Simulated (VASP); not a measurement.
## LiCl: pressure against volume scale, fitted and tested on a withheld row

System: LiCl, 1 Li and 1 Cl in the cell, space group Fm-3m. From the study “A VASP study of LiCl (LDA): structure first, properties next”.

Method: LDA; plane waves and PAW (Li_sv, Cl) (VASP 6.6.1). Settings shared by all rows: PAW datasets (Li_sv, Cl), PAW release LDA 64, 8×8×8 k-mesh, ENCUT 650 eV, ISMEAR 0, SIGMA 0.05 eV. Semilocal functionals usually underestimate gaps. No search among competing phases was made, and a listed structure need not be the one stable at ambient conditions. All values are for a static lattice at zero temperature.

The table, with one value held back:

```
volume scale  pressure (GPa)
        0.94               ?
        0.96           1.860
        0.98           0.892
           1           0.021
        1.02          -0.760
        1.04          -1.463
        1.06          -2.093
```

**Question.** Fit the rows given and predict the pressure at volume scale = 0.94.

**Law.** The bulk modulus is B = −dP/d ln V, and it changes with volume, so the pressure is fitted as a parabola in u = ln(V/1). In symbols, P = c0 + c1 u + c2 u², with pressure in GPa.

**Fit.** Least squares on 6 rows gives c0 = 0.022905, c1 = -41.3814 and c2 = 87.564.

```
volume scale          u  computed      fit  computed − fit
        0.96  -0.040822     1.860   1.8581          0.0019
        0.98  -0.020203     0.892   0.8947         -0.0027
           1          0     0.021   0.0229         -0.0019
        1.02   0.019803    -0.760  -0.7622          0.0022
        1.04   0.039221    -1.463  -1.4654          0.0024
        1.06   0.058269    -2.093  -2.0910         -0.0020
```

At V = 1, where u = 0, the slope gives B = −dP/d ln V = 41.4 GPa. The fit crosses zero pressure at u = 5.5e-4, V = 1.001.

**Prediction.** At volume scale = 0.94, u = -0.061875, so the law predicts 2.9186 GPa. The computed value is 2.941 GPa, 0.0224 above the prediction (0.8 % of it). The row lies beyond the fitted rows, so this is an extrapolation. The miss is 10 times the rms residual of the fit, 0.0022.

Wall times in the study that this comes from, which may hold more runs than are used here (VASP, SCF, LDA, LiCl, 2 atoms, k-mesh 8×8×8, cutoff 650 eV): 4 runs, 3.6 to 3.8 s each, on 2 MPI ranks of AMD EPYC 9R45 (Zen 5), shared host.

[Lines on the potential files, build, host, timing and source positions are cut from VASP's logs without a mark.]

[Logs are printed without paths, hosts, clocks, repeated set-up lines and the standing remarks that a program may print on its own settings, such as how far it seeks lower states.]

[Hosts, paths, dates, database ids (printed as entryN), source tags and the programs' standing remarks are cut or masked in the printed files.]

[A measured line is paired with the nearest computed mode of its activity, which favours agreement.]

[In band tables of VASP the shares of atoms and orbitals are scaled to a sum of 1 inside the atoms' spheres.]
